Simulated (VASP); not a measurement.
# TaTlO3 (Pm-3m) in VASP: notebook

Runs on TaTlO3. Level: PBEsol. Tasks: relaxation of cell and atoms.

Program: VASP 6.6.1. These are calculated values, not measurements. Logs are shortened: lines on timing, memory, paths and dates and some standing lists are left out, and cuts for length are marked.

### Step 1. The cell of the first run

It takes space group Pm-3m (No. 221, cubic). The conventional cell has a = 4.083 Å, b = 4.083 Å, c = 4.083 Å, α = 90.00°, β = 90.00°, γ = 90.00°. Ta (site symmetry m-3m) has 6 O at 2.04 Å within 2.7 Å. Tl (site symmetry m-3m) has 12 O at 2.89 Å and 8 Ta at 3.54 Å within 3.8 Å. Within 2.7 Å of O (site symmetry 4/mmm) lie 2 Ta at 2.04 Å.

### Step 2. Relaxation of cell and atoms, PBEsol, target pressure 5 GPa, at which the enthalpy is minimised

The input, INCAR:

```
SYSTEM = TaTlO3
PREC = Accurate
ENCUT = 600
EDIFF = 1E-7
ISMEAR = 0
SIGMA = 0.01
LREAL = .False.
LASPH = .True.
NELM = 60
ALGO = Normal
ISIF = 3
LWAVE = .False.
LCHARG = .False.
GGA = PS
IBRION = 2
NSW = 80
EDIFFG = -0.01
PSTRESS = 50.0
```

The input, KPOINTS:

```
Automatic mesh
0
Gamma
  6 6 6
  0 0 0
```

The input, POSCAR:

```
TaTlO3
1.0
    4.0828480000      0.0000000000      0.0000000000
    0.0000000000      4.0828480000      0.0000000000
    0.0000000000      0.0000000000      4.0828480000
Ta Tl O
1 1 3
Direct
    0.5000000000      0.5000000000      0.5000000000
    0.0000000000      0.0000000000      0.0000000000
    0.5000000000      0.5000000000      0.0000000000
    0.5000000000      0.0000000000      0.5000000000
    0.0000000000      0.5000000000      0.5000000000
```

Potentials or basis: VASP PAW PBE potentials, release 64 (Ta_pv, Tl_d, O).

The run is started by

```
> cat potpaw_PBE.64/Ta_pv/POTCAR potpaw_PBE.64/Tl_d/POTCAR potpaw_PBE.64/O/POTCAR > POTCAR
> mpirun -np 1 vasp_std > vasp.out
```

OUTCAR:

```text
SYSTEM = TaTlO3
   PREC = Accurate
   ENCUT = 600
   EDIFF = 1E-7
   ISMEAR = 0
   LREAL = .False.
   LASPH = .True.
   NELM = 60
   ISIF = 3
   GGA = PS
   IBRION = 2
   NSW = 80
   EDIFFG = -0.01
   PSTRESS = 50.0

 ion  position               nearest neighbor table
   1  0.500  0.500  0.500-   3 2.04   4 2.04   5 2.04   3 2.04   4 2.04   5 2.04   2 3.54   2 3.54
                             2 3.54   2 3.54   2 3.54   2 3.54   2 3.54   2 3.54
   2  0.000  0.000  0.000-   3 2.89   4 2.89   5 2.89   4 2.89   5 2.89   3 2.89   5 2.89   5 2.89
                             3 2.89   4 2.89   4 2.89   3 2.89   1 3.54   1 3.54   1 3.54   1 3.54
   3  0.500  0.500  0.000-   1 2.04   1 2.04   2 2.89   2 2.89   2 2.89   2 2.89
   4  0.500  0.000  0.500-   1 2.04   1 2.04   2 2.89   2 2.89   2 2.89   2 2.89
   5  0.000  0.500  0.500-   1 2.04   1 2.04   2 2.89   2 2.89   2 2.89   2 2.89

  LATTYP: Found a simple cubic cell.
 ALAT       =     4.0828480000

  Lattice vectors:

 A1 = (   4.0828480000,   0.0000000000,   0.0000000000)
 A2 = (   0.0000000000,   4.0828480000,   0.0000000000)
 A3 = (   0.0000000000,   0.0000000000,   4.0828480000)

Analysis of symmetry for initial positions (statically):
=====================================================================
 Subroutine PRICEL returns:
 Original cell was already a primitive cell.

 Routine SETGRP: Setting up the symmetry group for a
 simple cubic supercell.

 Subroutine GETGRP returns: Found 48 space group operations
 (whereof 48 operations were pure point group operations)
 out of a pool of 48 trial point group operations.

The static configuration has the point symmetry O_h .

Analysis of symmetry for dynamics (positions and initial velocities):
=====================================================================
 Subroutine PRICEL returns:
 Original cell was already a primitive cell.

 Routine SETGRP: Setting up the symmetry group for a
 simple cubic supercell.

 Subroutine GETGRP returns: Found 48 space group operations
 (whereof 48 operations were pure point group operations)
 out of a pool of 48 trial point group operations.

The dynamic configuration has the point symmetry O_h .

 Subroutine INISYM returns: Found 48 space group operations
 (whereof 48 operations are pure point group operations),
 and found     1 'primitive' translations

----------------------------------------------------------------------------------------

                                     Primitive cell

  volume of cell :      68.0596

  direct lattice vectors                    reciprocal lattice vectors
     4.082848000  0.000000000  0.000000000     0.244927071  0.000000000  0.000000000
     0.000000000  4.082848000  0.000000000     0.000000000  0.244927071  0.000000000
     0.000000000  0.000000000  4.082848000     0.000000000  0.000000000  0.244927071

  length of vectors
     4.082848000  4.082848000  4.082848000     0.244927071  0.244927071  0.244927071

  position of ions in fractional coordinates (direct lattice)
     0.500000000  0.500000000  0.500000000
     0.000000000  0.000000000  0.000000000
     0.500000000  0.500000000  0.000000000
     0.500000000  0.000000000  0.500000000
     0.000000000  0.500000000  0.500000000

  ion indices of the primitive-cell ions
   primitive index   ion index
                 1           1
                 2           2
                 3           3
                 4           4
                 5           5

----------------------------------------------------------------------------------------

 KPOINTS: Automatic mesh

Automatic generation of k-mesh.
 Grid dimensions read from file:
 generate k-points for:    6    6    6

 Generating k-lattice:

  Cartesian coordinates                     Fractional coordinates (reciprocal lattice)
     0.040821178  0.000000000  0.000000000     0.166666667  0.000000000  0.000000000
     0.000000000  0.040821178  0.000000000     0.000000000  0.166666667  0.000000000
     0.000000000  0.000000000  0.040821178     0.000000000  0.000000000  0.166666667

  Length of vectors
     0.040821178  0.040821178  0.040821178

  Shift w.r.t. Gamma in fractional coordinates (k-lattice)
     0.000000000  0.000000000  0.000000000

 Subroutine IBZKPT returns following result:
 ===========================================

 Found     20 irreducible k-points:

 Following reciprocal coordinates:
            Coordinates               Weight
  0.000000  0.000000  0.000000      1.000000
  0.166667  0.000000  0.000000      6.000000
  0.333333  0.000000  0.000000      6.000000
  0.500000  0.000000  0.000000      3.000000
  0.166667  0.166667  0.000000     12.000000
  0.333333  0.166667  0.000000     24.000000
[... 12 lines left out ...]
  0.500000  0.500000  0.333333      6.000000
  0.500000  0.500000  0.500000      1.000000
   k-points           NKPTS =     20   k-points in BZ     NKDIM =     20   number of bands    NBANDS=     25
   number of dos      NEDOS =    301   number of ions     NIONS =      5
   total plane-waves  NPLWV =  46656
   dimension x,y,z NGX =    36 NGY =   36 NGZ =   36
   dimension x,y,z NGXF=    72 NGYF=   72 NGZF=   72
   ions per type =               1   1   3
   NGX,Y,Z   is equivalent  to a cutoff of  14.66, 14.66, 14.66 a.u.
   NGXF,Y,Z  is equivalent  to a cutoff of  29.32, 29.32, 29.32 a.u.
 SYSTEM =  TaTlO3
   PREC   = accura    normal or accurate (medium, high low for compatibility)
   ISTART =      0    job   : 0-new  1-cont  2-samecut
   ICHARG =      2    charge: 1-file 2-atom 10-const
   ISPIN  =      1    spin polarized calculation?
   LNONCOLLINEAR =      F non collinear calculations
   LSORBIT =      F    spin-orbit coupling
   LASPH  =      T    aspherical Exc in radial PAW
   ENCUT  =  600.0 eV  44.10 Ry    6.64 a.u.   8.15  8.15  8.15*2*pi/ulx,y,z
   NELM   =     60;   NELMIN=  2; NELMDL= -5     # of ELM steps
   EDIFF  = 0.1E-06   stopping-criterion for ELM
   LREAL  =      F    real-space projection
   EDIFFG = -.1E-01   stopping-criterion for IOM
   NSW    =     80    number of steps for IOM
   IBRION =      2    ionic relax: 0-MD 1-quasi-New 2-CG
   NFREE  =      1    steps in history (QN), initial steepest desc. (CG)
   ISIF   =      3    stress and relaxation
   ISYM   =      2    0-nonsym 1-usesym 2-fastsym
   POTIM  = 0.5000    time-step for ionic-motion
   TEBEG  =    0.0;   TEEND  =   0.0 temperature during run
   PSTRESS=   50.0 pullay stress
   NELECT =      42.0000    total number of electrons
   NUPDOWN=      -1.0000    fix difference up-down
   EMIN   =  10.00;   EMAX   =-10.00  energy-range for DOS
   EFERMI =   0.00;   METHOD = LEGACY
   ISMEAR =     0;   SIGMA  =   0.01  broadening in eV -4-tet -1-fermi 0-gaus
   EFERMI_NEDOS =   21; number of points for ismear=-14 and -15
   IALGO  =     38    algorithm
   IMIX   =      4    mixing-type and parameters
     AMIX     =   0.40;   BMIX     =  1.00
     AMIX_MAG =   1.60;   BMIX_MAG =  1.00
  volume/ion in A,a.u.               =      13.61        91.86
  Fermi-wavevector in a.u.,A,eV,Ry     =   1.393782  2.633865 26.431046  1.942627
  Thomas-Fermi vector in A             =   2.517394
   LORBIT       =      0    0 simple, 1 ext, 2 COOP (PROOUT), +10 PAW based schemes
   GGA     = PS    functional components
   LHFCALC =     F    Hartree Fock is set to
   AEXX    =    0.0000 exact exchange contribution
   IVDW    =     0    specifies the selected vdW correction
   LEPSILON=     F    determine dielectric tensor
   LRPA    =     F    only Hartree local field effects (RPA)
 conjugate gradient relaxation of ions
 non-spin polarized calculation
 Gauss-broadening in eV      SIGMA  =   0.01
  energy-cutoff  :      600.00
  volume of cell :       68.06
 maximum number of plane-waves:      2301
 NGX is ok and might be reduce to    36
   NGX = 17   NGY = 17   NGZ = 17

--------------------------------------- Ionic step        1  -------------------------------------------

 number of electron      41.9999990 magnetization

 Free energy of the ion-electron system (eV)
  ---------------------------------------------------
  ext. energy  EPLUGINS =         0.00000000
  ---------------------------------------------------
  free energy    TOTEN  =       -41.83070928 eV

  energy without entropy =      -41.83070928  energy(sigma->0) =      -41.83070928

------------------------ aborting loop because EDIFF is reached ----------------------------------------

  FORCE on cell =-STRESS in cart. coord.  units (eV):
  Direction    XX          YY          ZZ          XY          YZ          ZX
  --------------------------------------------------------------------------------------
  -------------------------------------------------------------------------------------
  Total       -2.8313179     -2.8313179     -2.8313179      0.0000000     -0.0000000      0.0000000
  in kB      -66.6514468    -66.6514468    -66.6514468      0.0000000     -0.0000000      0.0000000
  external PRESSURE =    -116.6514468 kB  Pullay stress =      50.0000000 kB

 VOLUME and BASIS-vectors are now :
 -----------------------------------------------------------------------------
  energy-cutoff  :      600.00
  volume of cell :       68.06
      direct lattice vectors                 reciprocal lattice vectors
     4.082848000  0.000000000  0.000000000     0.244927071  0.000000000  0.000000000
     0.000000000  4.082848000  0.000000000     0.000000000  0.244927071  0.000000000
     0.000000000  0.000000000  4.082848000     0.000000000  0.000000000  0.244927071
[... 93 lines left out ...]
  FREE ENERGIE OF THE ION-ELECTRON SYSTEM (eV)
  ---------------------------------------------------
  free  energy   TOTEN  =       -41.8611064002 eV

  energy  without entropy=      -41.8611064002  energy(sigma->0) =      -41.86110640

  enthalpy is  TOTEN    =       -39.8542013245 eV   P V=        2.0069050757

--------------------------------------- Ionic step        4  -------------------------------------------

 number of electron      42.0000001 magnetization

 Free energy of the ion-electron system (eV)
  ---------------------------------------------------
  ext. energy  EPLUGINS =         0.00000000
  ---------------------------------------------------
  free energy    TOTEN  =       -41.85868408 eV

  energy without entropy =      -41.85868408  energy(sigma->0) =      -41.85868408

 E-fermi :   5.6352     XC(G=0): -11.8299

 val. band max:        5.5428675591   @ k =   0.5000   0.0000   0.0000
 cond. band min:       6.0778889785   @ k =   0.5000   0.0000   0.0000
 fundamental gap:      0.5350214195
 Fermi energy:         5.6352009727

 k-point     1 :       0.0000    0.0000    0.0000
  band No.  band energies     occupation
      1     -30.1979      2.00000
      2     -30.1979      2.00000
      3     -30.1979      2.00000
      4     -13.7928      2.00000
      5     -12.8748      2.00000
      6     -12.8748      2.00000
[... 17 lines left out ...]
     24       6.1123      0.00000
     25      10.5255      0.00000
[... 552 lines left out ...]
 POSITION                                       TOTAL-FORCE (eV/Angst)
 -----------------------------------------------------------------------------------
      2.00237      2.00237      2.00237        -0.000000     -0.000000      0.000000
      0.00000      0.00000      0.00000        -0.000000      0.000000      0.000000
      2.00237      2.00237      0.00000         0.000000      0.000000      0.000000
      2.00237      0.00000      2.00237        -0.000000     -0.000000      0.000000
     -0.00000      2.00237      2.00237         0.000000     -0.000000      0.000000
 -----------------------------------------------------------------------------------
    total drift:                                0.000000      0.000000      0.000000

  FREE ENERGIE OF THE ION-ELECTRON SYSTEM (eV)
  ---------------------------------------------------
  free  energy   TOTEN  =       -41.8586840792 eV

  energy  without entropy=      -41.8586840792  energy(sigma->0) =      -41.85868408

  enthalpy is  TOTEN    =       -39.8542930385 eV   P V=        2.0043910406

 reached required accuracy - stopping structural energy minimisation
```

Run time: 95 s. Hardware: 1 thread of Intel Xeon Platinum 8488C (Sapphire Rapids), shared host; peak memory 0.24 GiB.

Results:

- Free energy: -41.8587 eV
- Relaxed volume: 12.85 Å³/atom
- Relaxed cell: a = 4.005 Å, b = 4.005 Å, c = 4.005 Å, α = 90.00°, β = 90.00°, γ = 90.00°
- Space group after relaxing (to 0.05 Å): Pm-3m (No. 221)
- Energy change on relaxing (the enthalpy is what falls): -5.6 meV/atom
- Ionic steps: 4
- Pressure after relaxing: 5.0 GPa
- Band gap on the k mesh: 0.54 eV, direct

Step by step:
| step | energy change (eV) | largest force (eV/Å) | pressure (GPa) | volume (Å³) |
| --- | --- | --- | --- | --- |
| 1 | 0.0000 | 0.0000 | -6.67 | 68.06 |
| 2 | 0.5320 | 0.0000 | 29.77 | 58.76 |
| 3 | -0.0304 | 0.0000 | 4.68 | 64.31 |
| 4 | -0.0280 | 0.0000 | 4.96 | 64.23 |

Final structure:
```yaml
crystal:
  lattice:
    - [4.00474, 0.00000, 0.00000]
    - [0.00000, 4.00474, 0.00000]
    - [0.00000, 0.00000, 4.00474]
  atoms:
    - { symbol: Ta, position: [0.50000, 0.50000, 0.50000] }
    - { symbol: Tl, position: [0.00000, 0.00000, 0.00000] }
    - { symbol: O, position: [0.50000, 0.50000, 0.00000] }
    - { symbol: O, position: [0.50000, 0.00000, 0.50000] }
    - { symbol: O, position: [0.00000, 0.50000, 0.50000] }
```

Levels at points of the mesh, in eV from the valence-band top:
| k point | band 17 | band 18 | band 19 | band 20 | band 21 | band 22 | band 23 | band 24 | band 25 |
| --- | --- | --- | --- | --- | --- | --- | --- | --- | --- |
| (0.00, 0.00, 0.00) | -2.81 | -2.81 | -2.50 | -2.50 | -2.50 | 0.57 | 0.57 | 0.57 | 4.98 |
| (0.50, 0.00, 0.00) | -3.74 | -2.82 | -2.41 | -2.41 | 0.00 | 0.53 | 3.02 | 3.20 | 3.20 |
| (0.50, 0.50, 0.00) | -3.96 | -3.96 | -3.37 | -1.65 | -0.91 | 3.29 | 3.29 | 4.67 | 5.11 |
| (0.50, 0.50, 0.50) | -6.68 | -3.39 | -1.72 | -1.72 | -1.72 | 4.55 | 4.55 | 4.55 | 6.84 |

Caveat: the cell is relaxed towards a set pressure, so the enthalpy falls and the energy may rise; the PAW data sets were made with another functional, which shifts forces and pressure a little; spin-orbit coupling is left out, which moves the levels of the heavy elements. A k mesh can miss the band edges.

### Step 3. Relaxation of cell and atoms, PBEsol, target pressure 10 GPa, at which the enthalpy is minimised

The input, INCAR:

```
PREC = Accurate ; ENCUT = 600
EDIFF = 1E-7 ; ISMEAR = 0
SIGMA = 0.01 ; LREAL = False
LASPH = True ; NELM = 80
ALGO = Normal ; ISIF = 3
LWAVE = False ; LCHARG = False
GGA = PS ; IBRION = 2
NSW = 80 ; EDIFFG = -0.01
PSTRESS = 100.0
```

The input, KPOINTS:

```
Automatic mesh
0
Gamma
  6 6 6
```

POSCAR is that of step 2.

Potentials or basis: VASP PAW PBE potentials, release 64 (Ta_pv, Tl_d, O).

The run is started by

```
> cat potpaw_PBE.64/Ta_pv/POTCAR potpaw_PBE.64/Tl_d/POTCAR potpaw_PBE.64/O/POTCAR > POTCAR
> mpirun -np 1 vasp_std > vasp.out
```

Wall time 2.3 min (1 thread of Intel Xeon Platinum 8488C (Sapphire Rapids), shared host); peak memory 0.24 GiB.

Results (log left out):

| Quantity | Value |
| --- | --- |
| Free energy | -41.7966 eV |
| Relaxed volume | 12.58 Å³/atom |
| Relaxed cell | a = 3.977 Å, b = 3.977 Å, c = 3.977 Å, α = 90.00°, β = 90.00°, γ = 90.00° |
| Space group after relaxing (to 0.05 Å) | Pm-3m (No. 221) |
| Energy change on relaxing (the enthalpy is what falls) | +6.8 meV/atom |
| Ionic steps | 7 |
| Pressure after relaxing | 10.0 GPa |
| Band gap on the k mesh | 0.48 eV, direct |

The path:
```
step  energy change (eV)  largest force (eV/Å)  pressure (GPa)  volume (Å³)
   1              0.0000                0.0000           -6.67        68.06
   2              1.4943                0.0000           54.63        55.04
   3              0.0222                0.0000            9.22        63.09
   4              0.0320                0.0000            9.87        62.92
   5              0.0383                0.0000           10.27        62.82
   6              0.0280                0.0000            9.61        62.99
   7              0.0341                0.0000           10.00        62.89
```

Final structure:
```
CELL_PARAMETERS angstrom
3.97673 0.00000 0.00000
0.00000 3.97673 0.00000
0.00000 0.00000 3.97673
ATOMIC_POSITIONS crystal
Ta 0.50000 0.50000 0.50000
Tl 0.00000 0.00000 0.00000
O 0.50000 0.50000 0.00000
O 0.50000 0.00000 0.50000
O 0.00000 0.50000 0.50000
```

Levels at points of the mesh, in eV from the valence-band top:
| k point | band 17 | band 18 | band 19 | band 20 | band 21 | band 22 | band 23 | band 24 | band 25 |
| --- | --- | --- | --- | --- | --- | --- | --- | --- | --- |
| (0.00, 0.00, 0.00) | -2.95 | -2.95 | -2.59 | -2.59 | -2.59 | 0.52 | 0.52 | 0.52 | 5.13 |
| (0.50, 0.00, 0.00) | -3.82 | -2.94 | -2.51 | -2.51 | 0.00 | 0.48 | 3.00 | 3.24 | 3.24 |
| (0.50, 0.50, 0.00) | -4.12 | -4.12 | -3.43 | -1.75 | -0.91 | 3.33 | 3.33 | 4.75 | 5.12 |
| (0.50, 0.50, 0.50) | -6.91 | -3.46 | -1.83 | -1.83 | -1.83 | 4.63 | 4.63 | 4.63 | 6.88 |

Caveat: the cell is relaxed towards a set pressure, so the enthalpy falls and the energy may rise; the PAW data sets were made with another functional, which shifts forces and pressure a little; spin-orbit coupling is left out, which moves the levels of the heavy elements. A k mesh can miss the band edges.
